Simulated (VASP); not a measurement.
# Absorption of AlAs from time-dependent hybrids, part 2 of 3

Wanted: excitation energies of AlAs by functional. The cell is of the zinc-blende type, one of the forms listed for this formula. The start is a cell from a database of measured crystal structures.

VASP 6.6.1, plane waves and PAW; the level of theory is named at each step.

So far, lowest excitation (eV): step 4 (casida equation on LDA) 1.90.

## Step 5: Orbitals for ground state at HSE06

This step: LDA; plane waves and PAW (As, Al) (VASP 6.6.1).

A hybrid converges faster from good orbitals, so a cheap LDA run writes WAVECAR first.

INCAR

```
SYSTEM = AlAs
PREC = Accurate
ENCUT = 300
EDIFF = 1E-05
NELM = 100
ISMEAR = 0
SIGMA = 0.01
LREAL = .FALSE.
ALGO = Normal
GGA = CA
NBANDS = 10
LORBIT = 11
LWAVE = .TRUE.
LCHARG = .FALSE.
KPAR = 4
```

POSCAR

```
AlAs
1.0
    0.0000000000      2.8304000000      2.8304000000
    2.8304000000      0.0000000000      2.8304000000
    2.8304000000      2.8304000000      0.0000000000
As Al
1 1
Direct
    0.7500000000      0.7500000000      0.7500000000
    0.0000000000      0.0000000000      0.0000000000
```

KPOINTS

```
Automatic mesh
0
Gamma
5 5 5
0 0 0
```

The projector-augmented-wave data sets are As and Al (PBE family, release 64).

Launch:

```
$ mpirun -np 4 vasp_std
```

Output:

```text
[banner, memory and clock lines left out]
running    4 mpi-ranks, on    1 nodes
 distrk:  each k-point on    1 cores,    4 groups
 distr:  one band on    1 cores,    1 groups

 POSCAR found type information on POSCAR AsAl
 POSCAR found :  2 types and       2 ions
 [... a notice as in an earlier step ...]

 LDA part: xc-table for (Slater(with rela. corr.)+CA(PZ))
 , standard interpolation
 POSCAR, INCAR and KPOINTS ok, starting setup
 FFT: planning ... GRIDC
 FFT: planning ... GRID_SOFT
 FFT: planning ... GRID
 WAVECAR not read
 entering main loop
       N       E                     dE             d eps       ncg     rms          rms(c)
[... 10 cycles as in an earlier step ...]
DAV:  11    -0.104658488580E+02   -0.12271E-05   -0.28597E-06   108   0.902E-03
   1 F= -.10465849E+02 E0= -.10465849E+02  d E =-.189140E-26
 writing wavefunctions
```

Elapsed: 1.2 s, on 4 MPI ranks of Intel Xeon 6975P-C (Granite Rapids), shared host; peak memory 0.43 GiB; 2.4 s of CPU time.

Parts of OUTCAR (step 5):

```text
   NELECT =       8.0000    total number of electrons

 E-fermi :   3.7582

 k-point     1 :       0.0000    0.0000    0.0000
  band No.  band energies     occupation
      1      -8.2140      2.00000
      2       3.6856      2.00000
      3       3.6856      2.00000
      4       3.6856      2.00000
      5       5.5768      0.00000
      6       7.9212      0.00000
      7       7.9212      0.00000
      8       7.9212      0.00000
      9      12.3012      0.00000
    ...

  Total       -0.1559465     -0.1559465     -0.1559465     -0.0000000     -0.0000000      0.0000000
  in kB       -5.5095076     -5.5095076     -5.5095076     -0.0000000     -0.0000000      0.0000000
  external PRESSURE =      -5.5095076 kB  Pullay stress =       0.0000000 kB

  FREE ENERGIE OF THE ION-ELECTRON SYSTEM (eV)
  ---------------------------------------------------
  free  energy   TOTEN  =       -10.4658488580 eV

  energy  without entropy=      -10.4658488580  energy(sigma->0) =      -10.46584886

[... 10 parts as in an earlier step ...]

[... 8 further parts left out ...]
```

Numbers from this step:

* Fermi energy: 3.758 eV
* pressure: -0.5510 GPa

The run ends at a pressure of -0.55 GPa.

## Step 6: Ground state at HSE06

This step: HSE06; plane waves and PAW (As, Al) (VASP 6.6.1).

The orbitals come from a self-consistent HSE06 run. A small SIGMA keeps every occupation at zero or full.

INCAR

```
SYSTEM = AlAs
PREC = Accurate
ENCUT = 300
EDIFF = 1E-08
NELM = 100
ISMEAR = 0
SIGMA = 0.01
LREAL = .FALSE.
ALGO = Normal
LHFCALC = .TRUE.
AEXX = 0.25
GGA = PE
HFSCREEN = 0.2
LASPH = .TRUE.
NBANDS = 10
PRECFOCK = Fast
LORBIT = 11
LWAVE = .TRUE.
LCHARG = .FALSE.
KPAR = 4
```

POSCAR is that of step 5.

KPOINTS is that of step 5.

The WAVECAR or CHGCAR of an earlier step is read.

Launch:

```
$ mpirun -np 4 vasp_std
```

Output:

```text
[banner, memory and clock lines left out]
running    4 mpi-ranks, on    1 nodes
 distrk:  each k-point on    1 cores,    4 groups
 distr:  one band on    1 cores,    1 groups

 POSCAR found type information on POSCAR AsAl
 POSCAR found :  2 types and       2 ions
 LDA part: xc-table for (Slater+PW92), standard interpolation
 found WAVECAR, reading the header
 POSCAR, INCAR and KPOINTS ok, starting setup
 FFT: planning ... GRIDC
 FFT: planning ... GRID_SOFT
 FFT: planning ... GRID
 reading WAVECAR
 the WAVECAR file was read successfully
 initial charge from wavefunction
 entering main loop
       N       E                     dE             d eps       ncg     rms          rms(c)
DAV:   1    -0.109677357061E+02   -0.10968E+02   -0.11251E+00   250   0.575E+00    0.938E+00
DAV:   2    -0.109733424346E+02   -0.56067E-02   -0.10065E-02   220   0.584E-01    0.612E+00
DAV:   3    -0.109717608883E+02    0.15815E-02   -0.63178E-04   220   0.156E-01    0.365E+00
DAV:   4    -0.109711630810E+02    0.59781E-03   -0.17661E-04   208   0.762E-02    0.213E+00
DAV:   5    -0.109709581787E+02    0.20490E-03   -0.65058E-05   224   0.461E-02    0.122E+00
DAV:   6    -0.109708888161E+02    0.69363E-04   -0.22602E-05   216   0.280E-02    0.696E-01
DAV:   7    -0.109708672159E+02    0.21600E-04   -0.76228E-06   224   0.167E-02    0.397E-01
DAV:   8    -0.109708606278E+02    0.65881E-05   -0.27732E-06   220   0.103E-02    0.225E-01
DAV:   9    -0.109708593368E+02    0.12910E-05   -0.10299E-06   234   0.638E-03    0.128E-01
DAV:  10    -0.109708591600E+02    0.17678E-06   -0.41546E-07   222   0.410E-03    0.720E-02
DAV:  11    -0.109708593253E+02   -0.16532E-06   -0.18044E-07   234   0.273E-03    0.390E-02
DAV:  12    -0.109708595136E+02   -0.18824E-06   -0.69784E-08   230   0.174E-03    0.217E-02
DAV:  13    -0.109708596688E+02   -0.15520E-06   -0.30075E-08   232   0.116E-03    0.119E-02
DAV:  14    -0.109708597705E+02   -0.10176E-06   -0.12751E-08   210   0.780E-04    0.665E-03
DAV:  15    -0.109708598251E+02   -0.54578E-07   -0.57550E-09   200   0.543E-04    0.371E-03
DAV:  16    -0.109708598559E+02   -0.30758E-07   -0.34071E-09   132   0.415E-04    0.246E-03
DAV:  17    -0.109708598712E+02   -0.15346E-07   -0.12339E-09   114   0.275E-04    0.150E-03
DAV:  18    -0.109708598782E+02   -0.69679E-08   -0.57789E-10   112   0.193E-04
   1 F= -.10970860E+02 E0= -.10970860E+02  d E =-.423163E-56
 writing wavefunctions
```

Wall time 16 s (4 MPI ranks); peak memory 0.86 GiB; 61 s of CPU time.

OUTCAR, selected parts (step 6):

```text
   k-points           NKPTS =     10   k-points in BZ     NKDIM =    125   number of bands    NBANDS=     10

   NELECT =       8.0000    total number of electrons

  exchange ACFDT corr.  =         0.00000000  see jH, gK, PRB 81, 115126

 E-fermi :   3.5346

 k-point     1 :       0.0000    0.0000    0.0000
  band No.  band energies     occupation
      1      -9.6600      2.00000
      2       3.4246      2.00000
      3       3.4246      2.00000
      4       3.4246      2.00000
      5       6.3815      0.00000
      6       8.5912      0.00000
      7       8.5912      0.00000
      8       8.5912      0.00000
      9      13.3327      0.00000
    ...

 POSITION                                       TOTAL-FORCE (eV/Angst)
 -----------------------------------------------------------------------------------
      4.24560      4.24560      4.24560         0.000000      0.000000      0.000000
      0.00000      0.00000      0.00000        -0.000000     -0.000000     -0.000000
 -----------------------------------------------------------------------------------
    total drift:                                0.000002      0.000002      0.000002

  FREE ENERGIE OF THE ION-ELECTRON SYSTEM (eV)
  ---------------------------------------------------
  free  energy   TOTEN  =       -10.9708598782 eV

  energy  without entropy=      -10.9708598782  energy(sigma->0) =      -10.97085988

[... 7 parts as in an earlier step ...]

[... 9 further parts left out ...]
```

The k-mesh is coarse for exact exchange; levels may shift by about 0.1 eV on a finer one. The PAW data sets were made with PBE, which is usual practice but a small mismatch for other functionals.

This step gave:

- free energy (TOTEN): -10.97 eV
- Fermi energy: 3.535 eV
- gap on the k-mesh: 2.332 eV
- least direct gap on the k-mesh: 2.957 eV

## Step 7: Empty bands, functional HSE06

ALGO = Exact diagonalises the converged Hamiltonian in one step, and LOPTICS writes the k-derivatives of the orbitals (WAVEDER), which give the transition dipoles.

INCAR

```
SYSTEM = AlAs
PREC = Accurate
ENCUT = 300
ISMEAR = 0
SIGMA = 0.01
LREAL = .FALSE.
LHFCALC = .TRUE.
AEXX = 0.25
GGA = PE
HFSCREEN = 0.2
LASPH = .TRUE.
NBANDS = 20
PRECFOCK = Fast
ALGO = Exact
NELM = 1
LWAVE = .TRUE.
LCHARG = .FALSE.
LOPTICS = .TRUE.
NEDOS = 1000
CSHIFT = 0.1
```

POSCAR is that of step 6.

KPOINTS is that of step 6.

The run starts from files that an earlier step left in the folder.

Launch:

```
$ mpirun -np 4 vasp_std
```

Output:

```text
[banner, memory and clock lines left out]
running    4 mpi-ranks, on    1 nodes
[...]
LDA part: xc-table for (Slater+PW92), standard interpolation
 found WAVECAR, reading the header
  number of bands has changed, file:    10 present:    20
  trying to continue reading WAVECAR, but it might fail
 POSCAR, INCAR and KPOINTS ok, starting setup
[...]
reading WAVECAR
 random initialization beyond band           10
 the WAVECAR file was read successfully
 initial charge from wavefunction
 entering main loop
       N       E                     dE             d eps       ncg     rms          rms(c)
DIA:   1    -0.109708598861E+02   -0.10971E+02    0.00000E+00     0   0.000E+00
   1 F= -.10970860E+02 E0= -.10970860E+02  d E =-.870027E-19
 writing wavefunctions
 optical routines
 imaginary and real dielectric function
 recalculating local potential from charge density
 direction            1
 direction            2
 direction            3
```

Run time: 38 s. Hardware: 4 MPI ranks; peak memory 0.92 GiB; 2.5 min of CPU time.

Parts of OUTCAR (step 7):

```text
 POSITION                                       TOTAL-FORCE (eV/Angst)
 -----------------------------------------------------------------------------------
      4.24560      4.24560      4.24560         0.000000      0.000000      0.000000
      0.00000      0.00000      0.00000        -0.000000     -0.000000     -0.000000
 -----------------------------------------------------------------------------------
    total drift:                                0.000001      0.000002      0.000002

  FREE ENERGIE OF THE ION-ELECTRON SYSTEM (eV)
  ---------------------------------------------------
  free  energy   TOTEN  =       -10.9708598861 eV

  energy  without entropy=      -10.9708598861  energy(sigma->0) =      -10.97085989

[... 2 parts as in an earlier step ...]

[... 1 further part left out ...]
[key lines of the parts left out:]
E-fermi :   3.4838
```

## Step 8: Casida equation on HSE06

This step: time-dependent HSE06, Casida form; plane waves and PAW (As, Al) (VASP 6.6.1).

The Casida equation, in the Tamm-Dancoff approximation (ANTIRES = 0), couples the pairs by a local exchange-correlation kernel and by exact exchange, which attracts electron and hole.

INCAR

```
SYSTEM = AlAs
PREC = Accurate
ENCUT = 300
ISMEAR = 0
SIGMA = 0.01
LREAL = .FALSE.
LHFCALC = .TRUE.
AEXX = 0.25
GGA = PE
HFSCREEN = 0.2
LASPH = .TRUE.
NBANDS = 20
PRECFOCK = Fast
ALGO = TDHF
NBANDSO = 4
NBANDSV = 4
OMEGAMAX = 25
NEDOS = 1000
CSHIFT = 0.1
LWAVE = .FALSE.
LCHARG = .FALSE.
ANTIRES = 0
LFXC = .TRUE.
LADDER = .TRUE.
```

POSCAR is that of step 7.

KPOINTS is that of step 7.

The WAVECAR or CHGCAR of an earlier step is read.

Launch:

```
$ mpirun -np 4 vasp_std
```

Output:

```text
[banner, memory and clock lines left out]
 POSCAR found type information on POSCAR AsAl
 POSCAR found :  2 types and       2 ions
|                                                                             |
|           W    W    AA    RRRRR   N    N  II  N    N   GGGG   !!!           |
|           W    W   A  A   R    R  NN   N  II  NN   N  G    G  !!!           |
|           W    W  A    A  R    R  N N  N  II  N N  N  G       !!!           |
|           W WW W  AAAAAA  RRRRR   N  N N  II  N  N N  G  GGG   !            |
|           WW  WW  A    A  R   R   N   NN  II  N   NN  G    G                |
|           W    W  A    A  R    R  N    N  II  N    N   GGGG   !!!           |
|                                                                             |
|     The default for ENCUTGWSOFT is different in this version of VASP.       |
|     please manually set ENCUTGWSOFT =200 in the INCAR file.                 |
|                                                                             |

 LDA part: xc-table for (Slater+PW92), standard interpolation
 found WAVECAR, reading the header
 POSCAR, INCAR and KPOINTS ok, starting setup
 FFT: planning ... GRIDC
 FFT: planning ... GRID_SOFT
 FFT: planning ... GRID
 reading WAVECAR
 the WAVECAR file was read successfully
 initial charge from wavefunction
 available memory per node:     73.31 GB, setting MAXMEM to     75072

 The Fermi energy was updated, please check that it is located mid-gap
 values below the HOMO (VB) or above the LUMO (CB) will cause erroneous energies
 E-fermi :   4.5908

 the WAVEDER file was read successfully
 responsefunction array rank=     304
 LDA part: xc-table for (Slater+PW92), standard interpolation

 Doing            0  frequencies on each core in blocks of            0
 parallelization over k-points
 Using distributed matrix
 Using distributed eigensolver
 allocating two-electron 4 orbital integral table    4    4    4    4
 BSE setting up matrix
 available memory per node:     73.10 GB, setting MAXMEM to     74855
 Calculate matrix elements of the BSE Hamiltonian:
 Workload is divided into blocks of two-electron 4 orbital integrals computed in
  parallel.
 Each block/integral has dimensions  of (   4,   4,   4,   4) orbitals
 Total number of blocks/integrals:                 7875
 Number of spins:                                     1
 Number of kpoints:                                 125
 Spin channel:                                        1
  Number of blocks of unoccupied bands:               1
  Number of blocks of occupied bands:                 1
 Number of rows/columns of blocks:                  125

                                                        Time (sec)
               Integrals                 Ranks       Real         CPU
  [         1 -        500/      7875]     4         0.17        0.00
  [       501 -       1000/      7875]     4         0.35        0.00
  [      1001 -       1500/      7875]     4         0.52        0.00
  [      1501 -       2000/      7875]     4         0.70        0.00
  [      2001 -       2500/      7875]     4         0.91        0.00
  [      2501 -       3000/      7875]     4         1.09        0.00
  [      3001 -       3500/      7875]     4         1.26        0.00
  [      3501 -       4000/      7875]     4         1.44        0.00
  [      4001 -       4500/      7875]     4         1.61        0.00
  [      4501 -       5000/      7875]     4         1.79        0.00
  [      5001 -       5500/      7875]     4         1.96        0.00
  [      5501 -       6000/      7875]     4         2.14        0.00
  [      6001 -       6500/      7875]     4         2.31        0.00
  [      6501 -       7000/      7875]     4         2.49        0.00
  [      7001 -       7500/      7875]     4         2.66        0.00
  [      7501 -       7600/      7875]     4         2.70        0.00
  [      7601 -       7625/      7875]     1         2.73        0.00
  [      7626 -       7725/      7875]     4         2.77        0.00
  [      7726 -       7750/      7875]     1         2.80        0.00
  [      7751 -       7850/      7875]     4         2.83        0.00
  [      7851 -       7870/      7875]     4         2.84        0.00
  [      7871 -       7874/      7875]     4         2.84        0.00
  [      7875 -       7875/      7875]     1         2.84        0.00

[... 3 parts as in an earlier step ...]
```

Wall time 5.8 s (4 MPI ranks); peak memory 1.1 GiB.

OUTCAR, selected parts (step 8):

```text
   NELECT =       8.0000    total number of electrons

 E-fermi :   4.5908

[... 8 parts as in an earlier step ...]

[... 2 further parts left out ...]
```

This step gave:

```
lowest excitation                     : 2.907 eV
direct gap less the lowest excitation : 0.05000 eV
```

The imaginary dielectric function, xx has structure finer than the step of the table below, so its rows give means over 1 eV, whole bins alone (the curve runs from 0 to 25 eV). Peaks (eV: height): 2.9: 10.1, 3.8: 51.5, 4.8: 41.9, 5.0: 40.0.

From 4 filled and 4 empty bands alone, without any pair above OMEGAMAX = 25 eV, so strength is missing wherever others contribute; lines are broadened by CSHIFT, which also makes the tail under the first line. Table of imaginary dielectric function, xx by photon energy; means over each step:

| photon energy (eV) | imaginary dielectric function, xx |
| --- | --- |
| 1 | 0.114 |
| 2 | 0.446 |
| 3 | 4.48 |
| 4 | 19.3 |
| 5 | 22.3 |
| 6 | 5.56 |
| 7 | 2.89 |
| 8 | 4.16 |
| 9 | 3.25 |
| 10 | 1.31 |
| 11 | 0.315 |
| 12 | 0.477 |
| 13 | 0.221 |
| 14 | 0.0933 |
| 15 | 0.201 |
| 16 | 0.127 |
| 17 | 0.151 |
| 18 | 0.0975 |
| 19 | 0.0594 |
| 20 | 0.0382 |
| 21 | 0.0244 |
| 22 | 0.0117 |
| 23 | 0.00516 |
| 24 | 0.00423 |

Some of the lowest 40 states alone, with states under 2.5 meV apart joined, scaled to the strongest line shown. Exciton lines, with heights relative to the strongest:

| position (eV) | lines merged | oscillator strength |
| --- | --- | --- |
| 2.907 | 3 | 20 |
| 3.753 | 3 | 100 |
| 3.777 | 3 | 0.0 |
| 3.786 | 2 | 0.0 |
| 3.846 | 8 | 0.0 |
| 3.930 | 3 | 19 |
| 3.954 | 3 | 0.0 |
| 3.959 | 10 | 0.0 |

The lowest excitation lies at 2.907 eV, -50 meV against the direct gap of these orbitals. No second mesh in this session tests these energies, peaks and heights, and most of the distance from the gap can be the mesh's own exchange term.

## Step 9: Ground state at B3LYP

This step: B3LYP; plane waves and PAW (As, Al) (VASP 6.6.1).

Many-body steps start from the orbitals of a self-consistent run, here B3LYP. A small SIGMA keeps every occupation at zero or full.

INCAR

```
SYSTEM = AlAs
PREC = Accurate
ENCUT = 300
EDIFF = 1E-08
NELM = 100
ISMEAR = 0
SIGMA = 0.01
LREAL = .FALSE.
ALGO = Normal
LHFCALC = .TRUE.
AEXX = 0.2
GGA = B3
AGGAX = 0.72
AGGAC = 0.81
ALDAC = 0.19
LASPH = .TRUE.
NBANDS = 10
PRECFOCK = Fast
LORBIT = 11
LWAVE = .TRUE.
LCHARG = .FALSE.
KPAR = 4
```

POSCAR is that of step 8.

KPOINTS is that of step 8.

Launch:

```
$ mpirun -np 4 vasp_std
```

Output:

```text
[banner, memory and clock lines left out]
running    4 mpi-ranks, on    1 nodes
 distrk:  each k-point on    1 cores,    4 groups
 distr:  one band on    1 cores,    1 groups

 POSCAR found type information on POSCAR AsAl
 POSCAR found :  2 types and       2 ions
 [... a notice as in an earlier step ...]

 LDA part: xc-table for (Slater(with rela. corr.)+VWN3), standard interpolation
 found WAVECAR, reading the header
 POSCAR, INCAR and KPOINTS ok, starting setup
 FFT: planning ... GRIDC
 FFT: planning ... GRID_SOFT
 FFT: planning ... GRID
 reading WAVECAR
 the WAVECAR file was read successfully
 initial charge from wavefunction
 entering main loop
       N       E                     dE             d eps       ncg     rms          rms(c)
DAV:   1    -0.102462530925E+02   -0.10246E+02   -0.69607E-01   216   0.442E+00    0.433E+00
DAV:   2    -0.102533806366E+02   -0.71275E-02   -0.24896E-02   222   0.947E-01    0.311E+00
DAV:   3    -0.102513328278E+02    0.20478E-02   -0.26220E-03   226   0.273E-01    0.211E+00
DAV:   4    -0.102508390191E+02    0.49381E-03   -0.10303E-03   212   0.149E-01    0.134E+00
DAV:   5    -0.102507292154E+02    0.10980E-03   -0.21202E-04   258   0.701E-02    0.879E-01
DAV:   6    -0.102506949458E+02    0.34270E-04   -0.41968E-05   214   0.341E-02    0.551E-01
DAV:   7    -0.102506852230E+02    0.97228E-05   -0.14051E-05   218   0.204E-02    0.346E-01
DAV:   8    -0.102506830971E+02    0.21259E-05   -0.47930E-06   220   0.124E-02    0.217E-01
DAV:   9    -0.102506828761E+02    0.22098E-06   -0.15913E-06   210   0.750E-03    0.135E-01
DAV:  10    -0.102506830119E+02   -0.13577E-06   -0.54235E-07   218   0.456E-03    0.844E-02
DAV:  11    -0.102506831510E+02   -0.13912E-06   -0.19390E-07   208   0.280E-03    0.527E-02
DAV:  12    -0.102506832382E+02   -0.87191E-07   -0.71215E-08   216   0.173E-03    0.330E-02
DAV:  13    -0.102506832837E+02   -0.45478E-07   -0.26809E-08   206   0.108E-03    0.206E-02
DAV:  14    -0.102506833046E+02   -0.20958E-07   -0.10374E-08   196   0.687E-04    0.129E-02
DAV:  15    -0.102506833130E+02   -0.83707E-08   -0.37080E-09   120   0.444E-04
   1 F= -.10250683E+02 E0= -.10250683E+02  d E =-.737806E-25
 writing wavefunctions
```

Elapsed: 15 s, on 4 MPI ranks; peak memory 0.5 GiB.

Parts of OUTCAR (step 9):

```text
   NELECT =       8.0000    total number of electrons

 E-fermi :   3.5228

 k-point     1 :       0.0000    0.0000    0.0000
  band No.  band energies     occupation
      1      -9.4201      2.00000
      2       3.4528      2.00000
      3       3.4528      2.00000
      4       3.4528      2.00000
      5       6.8118      0.00000
      6       9.0986      0.00000
      7       9.0986      0.00000
      8       9.0986      0.00000
      9      13.9024      0.00000
    ...

  FREE ENERGIE OF THE ION-ELECTRON SYSTEM (eV)
  ---------------------------------------------------
  free  energy   TOTEN  =       -10.2506833130 eV

  energy  without entropy=      -10.2506833130  energy(sigma->0) =      -10.25068331

[... 10 parts as in an earlier step ...]

[... 9 further parts left out ...]
```

The k-mesh is coarse for unscreened exact exchange, which converges slowly with it.

Numbers from this step:

```yaml
free_energy_toten: -10.25 eV
fermi_energy: 3.523 eV
gap_on_the_k_mesh: 2.968 eV
least_direct_gap_on_the_k_mesh: 3.359 eV
```

[end of part 2 of 3]

[Lines on the potential files, build, host, timing and source positions are cut from VASP's logs without a mark.]

[Logs are printed without paths, hosts, clocks, repeated set-up lines and the standing remarks that a program may print on its own settings, such as how far it seeks lower states.]

[Hosts, paths, dates, database ids (printed as entryN), source tags and the programs' standing remarks are cut or masked in the printed files.]

[Pressures printed for these runs are not shown converged in the cutoff: they can be off by several GPa and have the wrong sign.]

[In band tables of VASP the shares of atoms and orbitals are scaled to a sum of 1 inside the atoms' spheres.]
